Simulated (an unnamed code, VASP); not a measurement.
# CsPbBr3 in two plane-wave programs

Aim: how closely do two programs agree when they are given the same cell, functional and k mesh? The cell is taken from a series of runs on this material, whose earlier steps may have relaxed, scaled, displaced or heated it; both programs get it as it stands.

Method: plane waves, with VASP 6.6.1 beside it; HSE06, in the unnamed code.

**1. Starting point**

Symmetry: P4/mmm, No. 123, tetragonal system. The conventional cell has a = 5.987 Å, b = 5.987 Å, c = 5.870 Å, α = 90.00°, β = 90.00°, γ = 90.00°. Cs has 12 Br at 4.19 to 4.23 Å nearest. Pb has 6 Br at 2.94 to 2.99 Å nearest. Nearest to Br lie 2 Pb at 2.99 Å and 4 Cs at 4.19 Å. Nearest to Br lie 2 Pb at 2.94 Å and 4 Cs at 4.23 Å. Farther neighbours and most contacts between anions are not listed.

**2. The unnamed code: single point, HSE06**

The unnamed code runs on its PAW soft_1 files.

A single point takes one fixed geometry, so differences don't come from the geometry; what else differs is listed under the comparison.

input.yaml

```yaml
crystal:
  lattice:
    - [5.9874, 0.0, 0.0]
    - [0.0, 5.9874, 0.0]
    - [0.0, 0.0, 5.87]
  atoms:
    - { symbol: Cs, position: [0.0, 0.0, 0.0] }
    - { symbol: Pb, position: [0.5, 0.5, 0.5] }
    - { symbol: Br, position: [0.0, 0.5, 0.5] }
    - { symbol: Br, position: [0.5, 0.0, 0.5] }
    - { symbol: Br, position: [0.5, 0.5, 0.0] }
kpoints:
  mp_grid: { grid: [2, 2, 2] }
  band_path:
    path: [[0.0, 0.0, 0.0], [0.0, 0.5, 0.0], [0.5, 0.5, 0.0], [0.5, 0.5, 0.5]]
    npoints: 1
hamiltonian:
  xc: hse06
  pseudopotentials: { kind: paw, paw: { folder: soft_1 } }
scf:
  occupations: { method: fixed }
  n_extra_bands: 5
output:
  eigenvalues: true
```

Started as:

```
> dft run input.yaml --threads 2 --pin off --max-ram 73728MiB --backend cuda --events-out ev --progress --plain --runs-dir out --devices 1 --max-vram 13GiB
```

Numbers of over 12 decimals in the logs are rounded to 6 here.

Output:

```text
scf.n_extra_bands = 5 over 22 filled bands (N_el = 44.0): the run solves 27 bands
GPUs: using 1 of 1 available (devices: 1).
Engine: dft, x86_64-unknown-linux-gnu
Pseudopotentials: kind: paw
Pseudopotential: Cs, paw, valence charge 9, recommended cutoff 420 eV (normal), soft_1/Cs.paw
Pseudopotential: Pb, paw, valence charge 14, recommended cutoff 420 eV (normal), soft_1/Pb.paw
Pseudopotential: Br, paw, valence charge 7, recommended cutoff 420 eV (normal), soft_1/Br.paw
Functional definition: HSE06
  parameter a = 0.25
  parameter omega = 0.11/bohr
  exchange = pbe_x - a*pbe_x_sr(omega) + a*exact_x_sr(omega)
  correlation = pbe_c
davidson cushion auto → on  (no smearing: the cushion is to keep the highest requested band from converging to the state above it; pin scf.eigensolver.cushion to override)
device memory: the entry about to start is reckoned to put 1.5 GiB on a device that reports 58.6 GiB free (of which the cap on the GPU budget leaves the run 13.0 GiB)
GPU FFT provider: cuFFT
GPU libraries: cuBLAS 13.8.2, cuFFT 12.4.0, cuSOLVER 12.3.4
Crystal: 5 atoms, lattice volume = 210.433 Å³
Basis set: ecut = 420 eV, 4079 PW (Γ)
Bands: 27, of which v1, the nominal top of the filled ones, is band 22 counted from 1 (21 counted from 0)
Symmetry: 16 space group operations
Space group: P4/mmm (ITA 123), of the structure as read, at distance tolerance 5.9e-5 Å
k-points: 6 of 8
Non-local potential: Cs, projectors of the file, l = 0: 3, l = 1: 2, l = 2: 2, l = 3: 2
Non-local potential: Pb, projectors of the file, l = 0: 2, l = 1: 2, l = 2: 2, l = 3: 1
Non-local potential: Br, projectors of the file, l = 0: 2, l = 1: 2, l = 2: 2
PAW form: soft (Blöchl's): semilocal exchange-correlation on the pseudo side does not see the compensation charge
PAW frozen core: Cs, regenerated for the run's functional, and the local potential with it (the file was generated under x = pbe(κ = 0.804, μ = 0.219515), c = pbe(β = 0.066725))
PAW frozen core: Pb, regenerated for the run's functional, and the local potential with it (the file was generated under x = pbe(κ = 0.804, μ = 0.219515), c = pbe(β = 0.066725))
PAW frozen core: Br, regenerated for the run's functional, and the local potential with it (the file was generated under x = pbe(κ = 0.804, μ = 0.219515), c = pbe(β = 0.066725))
PAW one-centre angular grid: Cs, 194 points (default); XC on 96 Gauss nodes
PAW one-centre angular grid: Pb, 590 points (default); XC on 64 Gauss nodes
PAW one-centre angular grid: Br, 110 points (default); XC on 64 Gauss nodes
Initial density: superposition of atomic densities (chi_scale 0.1, normalization cell, long waves kept (reshape's long-wave potential 0.01 eV rms))
Initial wavefunctions: pseudopotential atomic-orbital guess
GPU buffer pool allocated for 81000 grid points (all kernels)
GPU transforms: local potential and band sums: pruned to the plane-wave sphere, on 45×45×40
Functional: x = pbe(κ = 0.804, μ = 0.219515), c = pbe(β = 0.066725), warm-up for x = pbe(κ = 0.804, μ = 0.219515) + 0.25 (exact − pbe) at short range (hse, ω = 0.207870 Å⁻¹), c = pbe(β = 0.066725); HSE06 as pw.x's `hse` composes it (authors' and Libxc's form: `xc: wpbeh`)
SCF iter   1: F=—  HF=-25936.163727 eV  |F-HF|=—  |Δ(HF+E_count)|=         —  Δρ=1.84e-2  dr2=1.93e0  ethr=1.00e-1  ⟨swp⟩=6.2  Hψ=475  notcnv=0
preconditioner: auto → none  [insulator: Δε(μ)=1.549 eV  Ē_g=12.510 eV  n_scr=30 (ndim 8)  ℏωp=16.6 eV  f_vac=0.014]
iter 2 solved again at ethr=3.99e-4 eV; its pass at ethr=4.39e-3 eV (dr2=1.75e-1 eV) is discarded
SCF iter   2: F=—  HF=-25935.268260 eV  |F-HF|=—  |Δ(HF+E_count)|=   8.95e-1  Δρ=7.15e-3  dr2=1.75e-1  ethr=3.99e-4  ⟨swp⟩=6.2  Hψ=870  notcnv=0  defer=1
SCF iter   3: F=—  HF=-25935.221858 eV  |F-HF|=—  |Δ(HF+E_count)|=   4.64e-2  Δρ=2.22e-3  dr2=7.53e-3  ethr=3.98e-4  ⟨swp⟩=5.8  Hψ=461  notcnv=0  defer=2
SCF iter   4: F=—  HF=-25935.226245 eV  |F-HF|=—  |Δ(HF+E_count)|=   4.39e-3  Δρ=7.70e-4  dr2=2.16e-3  ethr=1.71e-5  ⟨swp⟩=6.8  Hψ=598  notcnv=0  defer=7
SCF iter   5: F=-25935.225401 eV  HF=-25935.225418 eV  |F-HF|=1.70e-5  |Δ(HF+E_count)|=   8.27e-4  Δρ=1.62e-4  dr2=6.40e-5  ethr=4.91e-6  ⟨swp⟩=5.3  Hψ=475  notcnv=0  defer=1
SCF 1 stopped early in 5 iterations: F = -25935.225401 eV  dr2 = 6.40e-5
  greatest PAW one-centre occupation: 0.983 electrons in one spin orbital (limit 2), on the Pb atom at site 1 (counted from 0), in its partial waves of l = 2
device memory: the entry about to start is reckoned to put 1.9 GiB on a device that reports 58.6 GiB free (of which the cap on the GPU budget leaves the run 13.0 GiB)
GPU FFT provider: cuFFT
GPU libraries: cuBLAS 13.8.2, cuFFT 12.4.0, cuSOLVER 12.3.4
Initial density: handed on by an earlier stage of this run
Initial wavefunctions: those handed on with the density
GPU buffer pool allocated for 81000 grid points (all kernels)
GPU transforms: local potential and band sums: pruned to the plane-wave sphere, on 45×45×40
Functional: x = pbe(κ = 0.804, μ = 0.219515) + 0.25 (exact − pbe) at short range (hse, ω = 0.207870 Å⁻¹), c = pbe(β = 0.066725); HSE06 as pw.x's `hse` composes it (authors' and Libxc's form: `xc: wpbeh`)
Exchange kernel: α = 0.2500, screened, ω = 0.2079 Å⁻¹, Wigner–Seitz truncation, v(0) = 976.4350 eV·Å³, q-mesh 2×2×2, nearest image of the exchange supercell L = 11.74 Å, pair-density grid 27×27×27, without the augmentation charges, whose exchange is taken in its separable form by FFT convolution over the k-point mesh (sized by the pseudopotential files, 45×45×40 at the most), smooth part of the exact exchange by density-matrix convolution in up to 1.98 GiB of GPU memory as planned if the GPU has room (build and FFT work areas not counted)
Frozen-core exchange: fock
SCF iter   1: F=—  HF=-25949.498948 eV  |F-HF|=—  |Δ(HF+E_count)|=         —  Δρ=3.49e-3  dr2=2.56e-2  ethr=1.45e-6  ⟨swp⟩=8.7  Hψ=896  notcnv=0
preconditioner: auto → none  [insulator: Δε(μ)=2.335 eV  Ē_g=9.423 eV  n_scr=30 (ndim 8)  ℏωp=13.1 eV  f_vac=0.056]
SCF iter   2: F=—  HF=-25949.489638 eV  |F-HF|=—  |Δ(HF+E_count)|=   9.31e-3  Δρ=1.32e-3  dr2=3.01e-3  ethr=1.45e-6  ⟨swp⟩=5.0  Hψ=639  notcnv=0
SCF iter   3: F=—  HF=-25949.497399 eV  |F-HF|=—  |Δ(HF+E_count)|=   7.76e-3  Δρ=5.76e-4  dr2=9.33e-4  ethr=1.45e-6  ⟨swp⟩=4.8  Hψ=576  notcnv=0
SCF iter   4: F=—  HF=-25949.497038 eV  |F-HF|=—  |Δ(HF+E_count)|=   3.61e-4  Δρ=6.68e-5  dr2=1.76e-5  ethr=1.45e-6  ⟨swp⟩=3.8  Hψ=440  notcnv=0
SCF iter   5: F=-25949.497119 eV  HF=-25949.497123 eV  |F-HF|=4.50e-6  |Δ(HF+E_count)|=   8.56e-5  Δρ=4.60e-5  dr2=7.12e-6  ethr=1.85e-8  ⟨swp⟩=5.0  Hψ=571  notcnv=0
SCF 2 stopped early in 5 iterations: F = -25949.497119 eV  dr2 = 7.12e-6
hybrid outer 1: dexx = +9.598e-3 eV, tail = 4.45e-5 eV
GPU FFT provider: cuFFT
GPU libraries: cuBLAS 13.8.2, cuFFT 12.4.0, cuSOLVER 12.3.4
GPU buffer pool allocated for 81000 grid points (all kernels)
GPU transforms: local potential and band sums: pruned to the plane-wave sphere, on 45×45×40
Exchange kernel: α = 0.2500, screened, ω = 0.2079 Å⁻¹, Wigner–Seitz truncation, v(0) = 976.4350 eV·Å³, q-mesh 2×2×2, nearest image of the exchange supercell L = 11.74 Å, pair-density grid 27×27×27, without the augmentation charges, whose exchange is taken in its separable form by FFT convolution over the k-point mesh (sized by the pseudopotential files, 45×45×40 at the most), smooth part of the exact exchange by density-matrix convolution in up to 1.98 GiB of GPU memory as planned if the GPU has room (build and FFT work areas not counted)
Frozen-core exchange: fock
SCF iter   1: F=—  HF=-25949.497323 eV  |F-HF|=—  |Δ(HF+E_count)|=         —  Δρ=2.11e-5  dr2=5.81e-7  ethr=5.06e-7  ⟨swp⟩=3.3  Hψ=377  notcnv=0
preconditioner: auto → none  [insulator: Δε(μ)=2.317 eV  Ē_g=9.412 eV  n_scr=30 (ndim 8)  ℏωp=13.1 eV  f_vac=0.065]
SCF iter   2: F=—  HF=-25949.497324 eV  |F-HF|=—  |Δ(HF+E_count)|=   1.05e-6  Δρ=1.12e-5  dr2=2.19e-7  ethr=1.20e-9  ⟨swp⟩=5.8  Hψ=628  notcnv=0
iter 3 solved again at ethr=4.00e-11 eV; its pass at ethr=4.67e-10 eV (dr2=1.76e-8 eV) is discarded
SCF iter   3: F=-25949.497324 eV  HF=-25949.497324 eV  |F-HF|=2.95e-9  |Δ(HF+E_count)|=   4.93e-8  Δρ=5.62e-6  dr2=2.03e-8  ethr=4.00e-11  ⟨swp⟩=2.7  Hψ=807  notcnv=0
SCF 3 converged in 3 iterations: F = -25949.497324 eV  dr2 = 2.03e-8
hybrid outer 2: dexx = +5.485e-7 eV, tail = 5.93e-8 eV, Δε = 3.00e-3 eV (about 1.36e-4 eV left of the loop's levels)
device memory: the entry about to start is reckoned to put 0.8 GiB on a device that reports 58.5 GiB free (of which the cap on the GPU budget leaves the run 13.0 GiB)
NSCF: frozen V_eff on 4 k-points
hybrid SCF converged: 2 outer / 8 inner (+5 warm-up), last move |dexx| = 5.48e-7 eV, tail = 5.93e-8 eV
Stability not checked: this state was not tested for a lower state beside it, because the functional holds exact exchange (a hybrid, or Hartree-Fock), whose exchange loop this test does not read (fock_operator; see scf.lower_state_search)
Free energy (F): -25949.497324 eV
Frozen-core exchange: fock
Harris-Foulkes:  -25949.497324 eV  (|F-HF|=2.95e-9)
Internal energy: -25949.497324 eV  (E = F + TS)
E sigma→0 (E₀):  -25949.497324 eV
Fermi energy:    2.846748 eV
--- Per-component energies (eV) ---
  E_band       = -312.883733
  E_kinetic    = 830.560464
  E_local      = -2596.920899  (includes V_loc(G=0)·N_el)
  E_nonlocal   = 481.531970
  E_hartree    = 962.172161
  E_xc         = -778.757176
  E_vxc        = -484.579744  (∫ρ·V_xc dr)
  E_exx        = -87.259113  (= α·E_x^exact, valence–valence)
  E_paw        = -22517.216164  (= ΣΔE_a)
  E_vpaw       = -293.302168  (= ΣTr[D̂ρ^β])
  E_aug_tail   = -0.000015  (compensation charges beyond the density's cutoff)
  E_ewald      = -2242.691843
  E_core_change = -0.916710  (= ΣΔE_core)
  E_smearing   = -0.000000  (= −TS)
  E_closure    = 0.000000  (closes the sum)
  Σ components = -25949.497324   (vs F -25949.497324, Δ=0.00e0)
--- Band table (eV; the first three rows and the last of 6) ---
  k-point 0: bands = [... 18 lower, 0.6329, 0.7392, 0.7435, 0.7435, 6.8152, 7.9684, 8.0140, 8.7044, ... 1 higher]
  k-point 1: bands = [... 18 lower, 0.5081, 0.6401, 0.6401, 1.4507, 6.2689, 8.3241, 8.8711, 8.9300, ... 1 higher]
  k-point 2: bands = [... 18 lower, 0.4993, 0.6317, 0.6408, 1.3250, 6.2039, 8.2528, 8.8496, 8.9705, ... 1 higher]
  k-point 5: bands = [... 18 lower, 1.0981, 1.1150, 1.1150, 2.8467, 5.1632, 5.1632, 5.3033, 8.3404, ... 1 higher]
```

Run time: 16 s. Hardware: 1 × NVIDIA H100 80GB HBM3 (shared by up to 6 runs) with 2 threads of AMD EPYC 7R13 (Zen 3), shared host; peak memory 1.1 GiB.

Reading the cycles: dr2 is the Hartree energy of the density residual (eV), the measure of convergence; HF is the Harris–Foulkes estimate of the energy, which meets the free energy F at convergence.

**3. VASP: single point, HSE06**

The same cell, functional and mesh now go to VASP, with its own data sets.

Lines of VASP's logs that name or quote its potential files are left out.

The run reads the wave functions of an earlier VASP run, which isn't shown here.

INCAR

```
SYSTEM = CsPbBr3
PREC = Accurate
ENCUT = 400
EDIFF = 1E-06
NELM = 100
ISMEAR = 0
SIGMA = 0.01
LREAL = .FALSE.
ALGO = Normal
LHFCALC = .TRUE.
AEXX = 0.25
GGA = PE
HFSCREEN = 0.208
LASPH = .TRUE.
NBANDS = 28
PRECFOCK = Fast
LORBIT = 11
LWAVE = .FALSE.
LCHARG = .FALSE.
ISIF = 2
```

POSCAR

```
CsPbBr3
1.0
    5.9874000000      0.0000000000      0.0000000000
    0.0000000000      5.9874000000      0.0000000000
    0.0000000000      0.0000000000      5.8700000000
Cs Pb Br
1 1 3
Direct
    0.0000000000      0.0000000000      0.0000000000
    0.5000000000      0.5000000000      0.5000000000
    0.0000000000      0.5000000000      0.5000000000
    0.5000000000      0.0000000000      0.5000000000
    0.5000000000      0.5000000000      0.0000000000
```

KPOINTS

```
Automatic mesh
0
Gamma
2 2 2
0 0 0
```

The projector-augmented-wave data sets are Cs_sv, Pb_d and Br (PBE family, release 64).

Started as:

```
> export OMP_NUM_THREADS=3
> mpirun -np 1 vasp_std
```

Output:

```text
[banner, memory and clock lines left out]
running    1 mpi-ranks, on    1 nodes
 distrk:  each k-point on    1 cores,    1 groups
 distr:  one band on    1 cores,    1 groups
 Offloading initialized ...    1 GPUs detected
 POSCAR found type information on POSCAR CsPbBr
 POSCAR found :  3 types and       5 ions
 LDA part: xc-table for (Slater+PW92), standard interpolation
 found WAVECAR, reading the header
 POSCAR, INCAR and KPOINTS ok, starting setup
 FFT: planning ... GRIDC
 FFT: planning ... GRID_SOFT
 FFT: planning ... GRID
 reading WAVECAR
 the WAVECAR file was read successfully
 initial charge from wavefunction
 entering main loop
       N       E                     dE             d eps       ncg     rms          rms(c)
DAV:   1    -0.182884937363E+02   -0.18288E+02   -0.82532E-01   368   0.709E+00    0.137E+00
DAV:   2    -0.182957451200E+02   -0.72514E-02   -0.45782E-02   352   0.956E-01    0.838E-01
DAV:   3    -0.182931619333E+02    0.25832E-02   -0.36596E-03   444   0.443E-01    0.492E-01
DAV:   4    -0.182924433319E+02    0.71860E-03   -0.10774E-03   396   0.216E-01    0.294E-01
DAV:   5    -0.182922793514E+02    0.16398E-03   -0.25898E-04   424   0.109E-01    0.175E-01
DAV:   6    -0.182922275018E+02    0.51850E-04   -0.42562E-05   384   0.508E-02    0.103E-01
DAV:   7    -0.182922119199E+02    0.15582E-04   -0.13441E-05   392   0.282E-02    0.597E-02
DAV:   8    -0.182922083163E+02    0.36036E-05   -0.46300E-06   396   0.164E-02    0.346E-02
DAV:   9    -0.182922078805E+02    0.43584E-06   -0.16693E-06   304   0.987E-03
   1 F= -.18292208E+02 E0= -.18292208E+02  d E =-.165041E-14
```

OUTCAR, selected parts (step 3):

```text
ion  position               nearest neighbor table
   1  0.000  0.000  0.000-
   2  0.500  0.500  0.500-   5 2.94   5 2.94   3 2.99   4 2.99   4 2.99   3 2.99
   3  0.000  0.500  0.500-   2 2.99   2 2.99
   4  0.500  0.000  0.500-   2 2.99   2 2.99
   5  0.500  0.500  0.000-   2 2.94   2 2.94

  LATTYP: Found a simple tetragonal cell.
 ALAT       =     5.9874000000
 C/A-ratio  =     0.9803921569

 Subroutine GETGRP returns: Found 16 space group operations
 (whereof 16 operations were pure point group operations)

The static configuration has the point symmetry D_4h.

 Found      6 irreducible k-points:

   k-points           NKPTS =      6   k-points in BZ     NKDIM =      8   number of bands    NBANDS=     28

   dimension x,y,z NGX =    40 NGY =   40 NGZ =   40
   dimension x,y,z NGXF=    80 NGYF=   80 NGZF=   80

   ENCUT  =  400.0 eV  29.40 Ry    5.42 a.u.   9.76  9.76  9.57*2*pi/ulx,y,z

   NELECT =      44.0000    total number of electrons

 k-points in reciprocal lattice and weights: Automatic mesh
   0.00000000  0.00000000  0.00000000       0.125
   0.50000000  0.00000000  0.00000000       0.250
   0.50000000  0.50000000  0.00000000       0.125
   0.00000000  0.00000000  0.50000000       0.125
   0.50000000  0.00000000  0.50000000       0.250
   0.50000000  0.50000000  0.50000000       0.125

  exchange ACFDT corr.  =         0.00000000  see jH, gK, PRB 81, 115126

 average (electrostatic) potential at core
       1 -45.3430       2 -90.8083       3 -60.3708       4 -60.3708       5 -60.4163

 E-fermi :   0.4223

 k-point     1 :       0.0000    0.0000    0.0000
  band No.  band energies     occupation
    ...
     18      -1.8727      2.00000
     19      -1.8442      2.00000
     20      -1.7391      2.00000
     21      -1.7347      2.00000
     22      -1.7347      2.00000
     23       4.3407      0.00000
     24       5.4994      0.00000
     25       5.5449      0.00000
     26       6.2374      0.00000
     27       6.3129      0.00000
    ...

 k-point     2 :       0.5000    0.0000    0.0000
  band No.  band energies     occupation
    ...
     18      -1.9865      2.00000
     19      -1.9781      2.00000
     20      -1.8464      2.00000
     21      -1.8373      2.00000
     22      -1.1537      2.00000
     23       3.7333      0.00000
     24       5.7793      0.00000
     25       6.3777      0.00000
     26       6.5016      0.00000
     27       6.5024      0.00000
    ...

 k-point     3 :       0.5000    0.5000    0.0000
  band No.  band energies     occupation
    ...
     18      -2.0528      2.00000
     19      -2.0528      2.00000
     20      -1.9872      2.00000
     21      -1.3932      2.00000
     22      -0.4323      2.00000
     23       3.2739      0.00000
     24       3.2739      0.00000
     25       6.3714      0.00000
     26       6.6112      0.00000
     27       6.9472      0.00000
    ...

  Total        1.2144336      1.2144336      2.5048716      0.0000000      0.0000000      0.0000000
  in kB        9.2463371      9.2463371     19.0713489      0.0000000      0.0000000      0.0000000
  external PRESSURE =      12.5213410 kB  Pullay stress =       0.0000000 kB

  energy-cutoff  :      400.00
  volume of cell :      210.43
      direct lattice vectors                 reciprocal lattice vectors
     5.987400000  0.000000000  0.000000000     0.167017403  0.000000000  0.000000000
     0.000000000  5.987400000  0.000000000     0.000000000  0.167017403  0.000000000
     0.000000000  0.000000000  5.870000000     0.000000000  0.000000000  0.170357751

 POSITION                                       TOTAL-FORCE (eV/Angst)
 -----------------------------------------------------------------------------------
      0.00000      0.00000      0.00000         0.000000      0.000000      0.000000
      2.99370      2.99370      2.93500         0.000000      0.000000      0.000000
      0.00000      2.99370      2.93500         0.000000      0.000000      0.000000
      2.99370      0.00000      2.93500         0.000000      0.000000      0.000000
      2.99370      2.99370      0.00000         0.000000      0.000000      0.000000
 -----------------------------------------------------------------------------------
    total drift:                                0.000004     -0.000006     -0.000002

  FREE ENERGIE OF THE ION-ELECTRON SYSTEM (eV)
  ---------------------------------------------------
  free  energy   TOTEN  =       -18.2922078805 eV

  energy  without entropy=      -18.2922078805  energy(sigma->0) =      -18.29220788

 total charge
# of ion       s       p       d       tot
------------------------------------------
    1        2.142   4.743   0.008   6.894
    2        1.578   0.345   9.864  11.788
    3        1.599   3.316   0.004   4.919
    4        1.599   3.316   0.004   4.919
    5        1.599   3.325   0.005   4.929
--------------------------------------------------
tot          8.518  15.046   9.886  33.450

[... 3 further parts left out ...]
```

The run ends at a pressure of 1.25 GPa.

**4. Differences**

Known differences besides the potentials themselves: exact exchange at q = 0 is treated differently, which shows on coarse meshes; VASP keeps PBE cores, the unnamed code makes them for the functional; fixed occupations in the unnamed code, narrow Gaussian smearing in VASP; the cutoff is 420 eV in the unnamed code and 400 eV in VASP; VASP takes a coarser grid for exact exchange (PRECFOCK = Fast). Total energies have different zeros and are not compared.

The two programs side by side:

```csv
quantity,unnamed code,VASP,difference
gap on the k mesh (eV),2.316,2.323,-0.007
```

A gap on the mesh is an upper bound, since the band edges may lie between its points; neither run holds spin-orbit coupling, which can move the band edges of a compound of Pb.

**5. Summary of results**

```yaml
difference_in_gap_on_the_k_mesh_single_point_hse06: -0.0067 eV
```

What this shows: The difference in gap on the k mesh is -0.0067 eV (single point, HSE06), within the 0.08 eV picked in this series as the mark of a large difference. Such differences can come from data sets, numerical settings and the points named under the comparisons, not from the functional's error against experiment.

[Lines on the potential files, build, host, timing and source positions are cut from VASP's logs without a mark.]

[Logs are printed without paths, hosts, clocks, repeated set-up lines and the standing remarks that a program may print on its own settings, such as how far it seeks lower states.]

[Hosts, paths, dates, database ids (printed as entryN), source tags and the programs' standing remarks are cut or masked in the printed files.]

[VASP runs that did not converge can be left out without a line of their own.]
